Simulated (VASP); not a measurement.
PbSO3 (Scotlandite): single point with LDA

The system is PbSO3 (Scotlandite).

```
CELL_PARAMETERS angstrom
4.50500 0.00000 0.00000
0.00000 5.33300 0.00000
-1.79123 0.00000 6.14943
ATOMIC_POSITIONS crystal
Pb 0.35420 0.75000 0.71940
Pb 0.64580 0.25000 0.28060
S 0.91430 0.25000 0.82440
S 0.08570 0.75000 0.17560
O 0.19960 0.97300 0.32690
O 0.80040 0.47300 0.67310
O 0.80040 0.02700 0.67310
O 0.19960 0.52700 0.32690
O 0.25920 0.25000 0.85910
O 0.74080 0.75000 0.14090
```

```json
{
  "Program": "VASP 6.6.1",
  "Task": "single point",
  "Functional": "LDA",
  "Potentials or basis": "VASP PAW LDA potentials, release 64 (Pb_d, S, O)",
  "Cutoff": "520 eV",
  "k mesh": "6 × 5 × 5",
  "Occupations": "fermi-dirac, width 0.05 eV",
  "Spin": "no spin polarisation"
}
```

```json
{
  "Pressure": "-2.3 GPa",
  "Largest force": "0.848 eV/Å",
  "Band gap on the k mesh": "3.28 eV, direct"
}
```

Forces on the atoms (eV/Å):
```
Pb   0.074  0.000 -0.079
Pb  -0.074  0.000  0.079
S   -0.522  0.000  0.161
S    0.522  0.000 -0.161
O    0.157  0.464  0.201
O   -0.157  0.464 -0.201
O   -0.157 -0.464 -0.201
O    0.157 -0.464  0.201
O    0.781  0.000  0.329
O   -0.781  0.000 -0.329
```

Stress tensor (GPa, compression positive):
```
-1.73  0.00  0.94
 0.00 -1.97  0.00
 0.94  0.00 -3.28
```

Levels at points of the mesh, in eV from the valence-band top:
```csv
k point,band 35,band 36,band 37,band 38,band 39,band 40,band 41,band 42
"(0.00, 0.00, 0.00)",-1.50,-1.21,-0.89,-0.48,4.04,4.40,4.46,4.81
"(0.50, 0.00, 0.00)",-1.43,-1.03,-0.33,0.00,3.28,3.69,4.36,4.36
```

It took 5.2 min on 1 thread of Oxide Virtual Turin-like Processor, with other jobs on the host, peak memory 0.35 GiB.

Caveat: spin-orbit coupling is left out, which moves the levels of the heavy elements. A k mesh can miss the band edges.
